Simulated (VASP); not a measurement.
# NbRu (R-3m) in VASP: notebook

NbRu is run at these levels: PBEsol; tasks: single point.

All numbers are computed with VASP 6.6.1; they aren't measurements. Logs are shortened: lines on timing, memory, paths and dates and some standing lists are left out, and cuts for length are marked.

## (1) The cell of the first run

It takes space group R-3m (No. 166, trigonal). The conventional cell has a = 4.613 Å, b = 4.613 Å, c = 5.254 Å, α = 90.00°, β = 90.00°, γ = 120.00°. Within 3.5 Å of Nb (site symmetry -3m) lie 8 Ru at 2.63 to 2.80 Å and 6 Nb at 3.19 Å. Ru (site symmetry -3m) has 8 Nb at 2.63 to 2.80 Å and 6 Ru at 3.19 Å within 3.5 Å.

## (2) Single point, PBEsol

INCAR reads:

```
  ALGO = Fast
  EDIFF = 1E-7
  ENCUT = 520
  GGA = PS
  ISIF = 2
  ISMEAR = 0
  LASPH = True
  LCHARG = False
  LREAL = False
  LWAVE = False
  NBANDS = 20
  NELM = 100
  PREC = Accurate
  SIGMA = 0.15
```

KPOINTS reads:

```
k-points
0
Gamma
  16 16 16
```

POSCAR reads:

```
NbRu
1.0
    3.1858484195     -0.0761124196     -0.0761124196
   -0.0761124196      3.1858484195     -0.0761124196
   -0.0761124196     -0.0761124196      3.1858484195
Nb Ru
1 1
Direct
    0.0000000000      0.0000000000      0.0000000000
    0.5000000000      0.5000000000      0.5000000000
```

Potentials or basis: VASP PAW PBE potentials, release 64 (Nb_sv, Ru_pv).

Command:

```
$ cat potpaw_PBE.64/Nb_sv/POTCAR potpaw_PBE.64/Ru_pv/POTCAR > POTCAR
$ mpirun -np 1 vasp_std > vasp.out
```

OUTCAR:

```text
EDIFF = 1E-7
   ENCUT = 520
   GGA = PS
   ISIF = 2
   ISMEAR = 0
   LASPH = True
   LREAL = False
   NELM = 100
   PREC = Accurate

 ion  position               nearest neighbor table
   1  0.000  0.000  0.000-   2 2.63   2 2.63   2 2.80   2 2.80   2 2.80   2 2.80   2 2.80   2 2.80

   2  0.500  0.500  0.500-   1 2.63   1 2.63   1 2.80   1 2.80   1 2.80   1 2.80   1 2.80   1 2.80

  LATTYP: Found a trigonal (rhomboedric) cell.
 ALAT       =     3.1876662863
 COS(alpha) =    -0.0471569688

  Lattice vectors:

 A1 = (   3.1858484195,  -0.0761124196,  -0.0761124196)
 A2 = (  -0.0761124196,   3.1858484195,  -0.0761124196)
 A3 = (  -0.0761124196,  -0.0761124196,   3.1858484195)

Analysis of symmetry for initial positions (statically):
=====================================================================
 Subroutine PRICEL returns:
 Original cell was already a primitive cell.

 Routine SETGRP: Setting up the symmetry group for a
 trigonal (rhombohedral) supercell.

 Subroutine GETGRP returns: Found 12 space group operations
 (whereof 12 operations were pure point group operations)
 out of a pool of 12 trial point group operations.

The static configuration has the point symmetry D_3d.

Analysis of symmetry for dynamics (positions and initial velocities):
=====================================================================
 Subroutine PRICEL returns:
 Original cell was already a primitive cell.

 Routine SETGRP: Setting up the symmetry group for a
 trigonal (rhombohedral) supercell.

 Subroutine GETGRP returns: Found 12 space group operations
 (whereof 12 operations were pure point group operations)
 out of a pool of 12 trial point group operations.

The dynamic configuration has the point symmetry D_3d.

 Subroutine INISYM returns: Found 12 space group operations
 (whereof 12 operations are pure point group operations),
 and found     1 'primitive' translations

----------------------------------------------------------------------------------------

                                     Primitive cell

  volume of cell :      32.2789

  direct lattice vectors                    reciprocal lattice vectors
     3.185848420 -0.076112420 -0.076112420     0.314255644  0.007691572  0.007691572
    -0.076112420  3.185848420 -0.076112420     0.007691572  0.314255644  0.007691572
    -0.076112420 -0.076112420  3.185848420     0.007691572  0.007691572  0.314255644

  length of vectors
     3.187666286  3.187666286  3.187666286     0.314443843  0.314443843  0.314443843

  position of ions in fractional coordinates (direct lattice)
     0.000000000  0.000000000  0.000000000
     0.500000000  0.500000000  0.500000000

  ion indices of the primitive-cell ions
   primitive index   ion index
                 1           1
                 2           2

----------------------------------------------------------------------------------------

 KPOINTS: k-points

Automatic generation of k-mesh.
 Grid dimensions read from file:
 generate k-points for:   16   16   16

 Generating k-lattice:

  Cartesian coordinates                     Fractional coordinates (reciprocal lattice)
     0.019640978  0.000480723  0.000480723     0.062500000  0.000000000  0.000000000
     0.000480723  0.019640978  0.000480723     0.000000000  0.062500000  0.000000000
     0.000480723  0.000480723  0.019640978     0.000000000  0.000000000  0.062500000

  Length of vectors
     0.019652740  0.019652740  0.019652740

  Shift w.r.t. Gamma in fractional coordinates (k-lattice)
     0.000000000  0.000000000  0.000000000

 Subroutine IBZKPT returns following result:
 ===========================================

 Found    417 irreducible k-points:

 Following reciprocal coordinates:
            Coordinates               Weight
  0.000000  0.000000  0.000000      1.000000
  0.062500  0.000000  0.000000      6.000000
  0.125000  0.000000  0.000000      6.000000
  0.187500  0.000000  0.000000      6.000000
  0.250000  0.000000  0.000000      6.000000
  0.312500 -0.000000  0.000000      6.000000
[... 16 lines left out ...]
 -0.125000  0.062500  0.000000     12.000000
 -0.062500  0.062500  0.000000      6.000000
 [... further k-points ...]
   k-points           NKPTS =    417   k-points in BZ     NKDIM =    417   number of bands    NBANDS=     20
   number of dos      NEDOS =    301   number of ions     NIONS =      2
   total plane-waves  NPLWV =  13824
   dimension x,y,z NGX =    24 NGY =   24 NGZ =   24
   dimension x,y,z NGXF=    48 NGYF=   48 NGZF=   48
   ions per type =               1   1
   NGX,Y,Z   is equivalent  to a cutoff of  12.52, 12.52, 12.52 a.u.
   NGXF,Y,Z  is equivalent  to a cutoff of  25.03, 25.03, 25.03 a.u.
 SYSTEM =  unknown system
   PREC   = accura    normal or accurate (medium, high low for compatibility)
   ISTART =      0    job   : 0-new  1-cont  2-samecut
   ICHARG =      2    charge: 1-file 2-atom 10-const
   ISPIN  =      1    spin polarized calculation?
   LNONCOLLINEAR =      F non collinear calculations
   LSORBIT =      F    spin-orbit coupling
   LASPH  =      T    aspherical Exc in radial PAW
   ENCUT  =  520.0 eV  38.22 Ry    6.18 a.u.   5.93  5.93  5.93*2*pi/ulx,y,z
   NELM   =    100;   NELMIN=  2; NELMDL= -5     # of ELM steps
   EDIFF  = 0.1E-06   stopping-criterion for ELM
   LREAL  =      F    real-space projection
   EDIFFG = 0.1E-05   stopping-criterion for IOM
   NSW    =      0    number of steps for IOM
   IBRION =     -1    ionic relax: 0-MD 1-quasi-New 2-CG
   NFREE  =      0    steps in history (QN), initial steepest desc. (CG)
   ISIF   =      2    stress and relaxation
   ISYM   =      2    0-nonsym 1-usesym 2-fastsym
   POTIM  = 0.5000    time-step for ionic-motion
   TEBEG  =    0.0;   TEEND  =   0.0 temperature during run
   PSTRESS=    0.0 pullay stress
   NELECT =      27.0000    total number of electrons
   NUPDOWN=      -1.0000    fix difference up-down
   EMIN   =  10.00;   EMAX   =-10.00  energy-range for DOS
   EFERMI =   0.00;   METHOD = LEGACY
   ISMEAR =     0;   SIGMA  =   0.15  broadening in eV -4-tet -1-fermi 0-gaus
   EFERMI_NEDOS =   21; number of points for ismear=-14 and -15
   IALGO  =     68    algorithm
   IMIX   =      4    mixing-type and parameters
     AMIX     =   0.40;   BMIX     =  1.00
     AMIX_MAG =   1.60;   BMIX_MAG =  1.00
  volume/ion in A,a.u.               =      16.14       108.91
  Fermi-wavevector in a.u.,A,eV,Ry     =   1.542492  2.914888 32.372107  2.379283
  Thomas-Fermi vector in A             =   2.648289
   LORBIT       =      0    0 simple, 1 ext, 2 COOP (PROOUT), +10 PAW based schemes
   GGA     = PS    functional components
   LHFCALC =     F    Hartree Fock is set to
   AEXX    =    0.0000 exact exchange contribution
   IVDW    =     0    specifies the selected vdW correction
   LEPSILON=     F    determine dielectric tensor
   LRPA    =     F    only Hartree local field effects (RPA)
 non-spin polarized calculation
 RMM-DIIS sequential band-by-band and
 Gauss-broadening in eV      SIGMA  =   0.15
  energy-cutoff  :      520.00
  volume of cell :       32.28
 maximum number of plane-waves:       884
   NGX = 11   NGY = 11   NGZ = 11

 number of electron      26.9999999 magnetization

 Free energy of the ion-electron system (eV)
  ---------------------------------------------------
  ext. energy  EPLUGINS =         0.00000000
  ---------------------------------------------------
  free energy    TOTEN  =       -21.34750456 eV

  energy without entropy =      -21.30696284  energy(sigma->0) =      -21.32723370

 E-fermi :  12.1701     XC(G=0): -13.2273

 val. band max:       12.1681857348   @ k =   0.5000   0.5000   0.3750
 cond. band min:      12.1716742305   @ k =  -0.4375   0.1875   0.0000
 fundamental gap:      0.0034884957
 Fermi energy:        12.1700780743

 k-point     1 :       0.0000    0.0000    0.0000
  band No.  band energies     occupation
      1     -43.3312      2.00000
      2     -30.9150      2.00000
      3     -30.7813      2.00000
      4     -30.7813      2.00000
      5     -19.2507      2.00000
      6     -19.2022      2.00000
[... 12 lines left out ...]
     19      20.2596      0.00000
     20      20.2599      0.00000

 k-point     2 :       0.0625    0.0000    0.0000
  band No.  band energies     occupation
      1     -43.3303      2.00000
      2     -30.9151      2.00000
      3     -30.7835      2.00000
      4     -30.7808      2.00000
      5     -19.2575      2.00000
      6     -19.2113      2.00000
[... 12 lines left out ...]
     19      20.1637      0.00000
     20      20.5590      0.00000

 k-point     3 :       0.1250    0.0000    0.0000
  band No.  band energies     occupation
      1     -43.3276      2.00000
      2     -30.9159      2.00000
      3     -30.7896      2.00000
      4     -30.7795      2.00000
      5     -19.2880      2.00000
      6     -19.2255      2.00000
[... 12 lines left out ...]
     19      19.5760      0.00000
     20      21.3377      0.00000

 k-point     4 :       0.1875    0.0000    0.0000
  band No.  band energies     occupation
      1     -43.3236      2.00000
      2     -30.9179      2.00000
      3     -30.7980      2.00000
      4     -30.7775      2.00000
      5     -19.3473      2.00000
      6     -19.2326      2.00000
[... 12 lines left out ...]
     19      18.7008      0.00000
     20      22.4111      0.00000

 k-point     5 :       0.2500    0.0000    0.0000
  band No.  band energies     occupation
      1     -43.3189      2.00000
      2     -30.9215      2.00000
      3     -30.8064      2.00000
      4     -30.7752      2.00000
      5     -19.4207      2.00000
      6     -19.2367      2.00000
[... 12 lines left out ...]
     19      17.7850      0.00000
     20      23.6348      0.00000

 k-point     6 :       0.3125   -0.0000    0.0000
  band No.  band energies     occupation
      1     -43.3142      2.00000
      2     -30.9267      2.00000
      3     -30.8132      2.00000
      4     -30.7728      2.00000
      5     -19.4943      2.00000
      6     -19.2396      2.00000
[... 12 lines left out ...]
     19      17.0057      0.00000
     20      24.9246      0.00000

 k-point     7 :       0.3750    0.0000    0.0000
  band No.  band energies     occupation
      1     -43.3102      2.00000
      2     -30.9325      2.00000
      3     -30.8175      2.00000
      4     -30.7709      2.00000
      5     -19.5563      2.00000
      6     -19.2419      2.00000
[... 12 lines left out ...]
     19      16.5070      0.00000
     20      24.8928      0.00000
[... 277 lines left out ...]
 k-point    20 :      -0.3125    0.0625   -0.0000
  band No.  band energies     occupation
      1     -43.3127      2.00000
      2     -30.9312      2.00000
      3     -30.8131      2.00000
      4     -30.7745      2.00000
      5     -19.4880      2.00000
      6     -19.2433      2.00000
[... 12 lines left out ...]
     19      17.2031      0.00000
     20      24.7820      0.00000

 k-point    21 :      -0.2500    0.0625    0.0000
  band No.  band energies     occupation
      1     -43.3175      2.00000
      2     -30.9262      2.00000
      3     -30.8059      2.00000
      4     -30.7768      2.00000
      5     -19.4144      2.00000
      6     -19.2413      2.00000
[... 12 lines left out ...]
     19      18.0686      0.00000
     20      23.5195      0.00000

 k-point    22 :      -0.1875    0.0625   -0.0000
  band No.  band energies     occupation
      1     -43.3223      2.00000
      2     -30.9221      2.00000
      3     -30.7973      2.00000
      4     -30.7790      2.00000
      5     -19.3412      2.00000
      6     -19.2393      2.00000
[... 12 lines left out ...]
     19      19.0396      0.00000
     20      22.3410      0.00000

 k-point    23 :      -0.1250    0.0625    0.0000
  band No.  band energies     occupation
      1     -43.3264      2.00000
      2     -30.9191      2.00000
      3     -30.7891      2.00000
      4     -30.7810      2.00000
      5     -19.2828      2.00000
      6     -19.2347      2.00000
[... 12 lines left out ...]
     19      19.9411      0.00000
     20      21.3185      0.00000

 k-point    24 :      -0.0625    0.0625    0.0000
  band No.  band energies     occupation
      1     -43.3292      2.00000
      2     -30.9169      2.00000
      3     -30.7837      2.00000
      4     -30.7819      2.00000
      5     -19.2581      2.00000
      6     -19.2194      2.00000
[... 12 lines left out ...]
     19      20.4697      0.00000
     20      20.5931      0.00000

 [... further k-points ...]

------------------------ aborting loop because EDIFF is reached ----------------------------------------

  FORCE on cell =-STRESS in cart. coord.  units (eV):
  Direction    XX          YY          ZZ          XY          YZ          ZX
  --------------------------------------------------------------------------------------
  -------------------------------------------------------------------------------------
  Total       -1.8189438     -1.8189438     -1.8189438      0.7043590      0.7043590      0.7043590
  in kB      -90.2839784    -90.2839784    -90.2839784     34.9611317     34.9611317     34.9611317
  external PRESSURE =     -90.2839784 kB  Pullay stress =       0.0000000 kB

 VOLUME and BASIS-vectors are now :
 -----------------------------------------------------------------------------
  energy-cutoff  :      520.00
  volume of cell :       32.28
      direct lattice vectors                 reciprocal lattice vectors
     3.185848420 -0.076112420 -0.076112420     0.314255644  0.007691572  0.007691572
    -0.076112420  3.185848420 -0.076112420     0.007691572  0.314255644  0.007691572
    -0.076112420 -0.076112420  3.185848420     0.007691572  0.007691572  0.314255644

 POSITION                                       TOTAL-FORCE (eV/Angst)
 -----------------------------------------------------------------------------------
      0.00000      0.00000      0.00000        -0.000000     -0.000000      0.000000
      1.51681      1.51681      1.51681         0.000000      0.000000      0.000000
 -----------------------------------------------------------------------------------
    total drift:                                0.000000      0.000000     -0.000000

  FREE ENERGIE OF THE ION-ELECTRON SYSTEM (eV)
  ---------------------------------------------------
  free  energy   TOTEN  =       -21.3475045627 eV

  energy  without entropy=      -21.3069628431  energy(sigma->0) =      -21.32723370
```

It took 2.2 min on 1 thread of Intel Xeon 6975P-C (Granite Rapids), shared host; peak memory 0.36 GiB.

What came out:

```yaml
Free_energy: -21.3475 eV
Pressure: -9.0 GPa
Band_gap_on_the_k_mesh: zero (an odd number of electrons rules out a gap without spin polarisation)
```

Caveat: the cell stands under tension; the PAW data sets were made with another functional, which shifts forces and pressure a little.

## (3) Single point, PBEsol

INCAR reads:

```
ALGO     = Fast           # electronic algorithm
EDIFF    = 1E-6           # SCF threshold, eV
ENCUT    = 520            # plane-wave cutoff, eV
GGA      = PS             # functional
ISIF     = 2              # what is computed and relaxed
ISMEAR   = 0              # smearing method
LASPH    = T              # aspherical terms in the spheres
LCHARG   = F              # write CHGCAR
LREAL    = F              # projectors in reciprocal space
LWAVE    = F              # write WAVECAR
NBANDS   = 20             # bands
NELM     = 80             # most SCF steps
PREC     = Accurate       # precision mode
SIGMA    = 0.15           # smearing width, eV
```

KPOINTS is that of step 2.

POSCAR reads:

```
NbRu
1.0
    3.1861136926      0.0827561998      0.0827561998
    0.0827561998      3.1861136926      0.0827561998
    0.0827561998      0.0827561998      3.1861136926
Nb Ru
1 1
Direct
    0.0000000000      0.0000000000      0.0000000000
    0.5000000000      0.5000000000      0.5000000000
```

Potentials or basis: VASP PAW PBE potentials, release 64 (Nb_sv, Ru_pv).

Command:

```
$ cat potpaw_PBE.64/Nb_sv/POTCAR potpaw_PBE.64/Ru_pv/POTCAR > POTCAR
$ mpirun -np 1 vasp_std > vasp.out
```

Wall time 1.8 min (1 thread of Intel Xeon 6975P-C (Granite Rapids), shared host); peak memory 0.36 GiB.

It converged, with:

* Free energy: -21.3520 eV
* Pressure: -9.1 GPa
* Band gap on the k mesh: zero (an odd number of electrons rules out a gap without spin polarisation)

Stress tensor (GPa, compression positive):
```
-9.06 -2.69 -2.69
-2.69 -9.06 -2.69
-2.69 -2.69 -9.06
```

Levels at points of the mesh, in eV from the Fermi level:
```
           k point  band 10  band 11  band 12  band 13  band 14  band 15  band 16  band 17
(0.00, 0.00, 0.00)    -5.62    -2.63    -2.63    -1.63     0.94     0.94     2.68     3.76
(0.50, 0.00, 0.00)    -3.67    -2.29    -2.15    -2.12    -1.26    -0.25    -0.15     0.99
(0.50, 0.50, 0.00)    -4.01    -3.80    -0.27     0.12     0.67     1.43     1.46     3.20
(0.50, 0.50, 0.50)    -3.28    -3.11    -2.68    -2.68    -0.19    -0.19     3.30     3.30
```

Caveat: the cell stands under tension; the PAW data sets were made with another functional, which shifts forces and pressure a little.
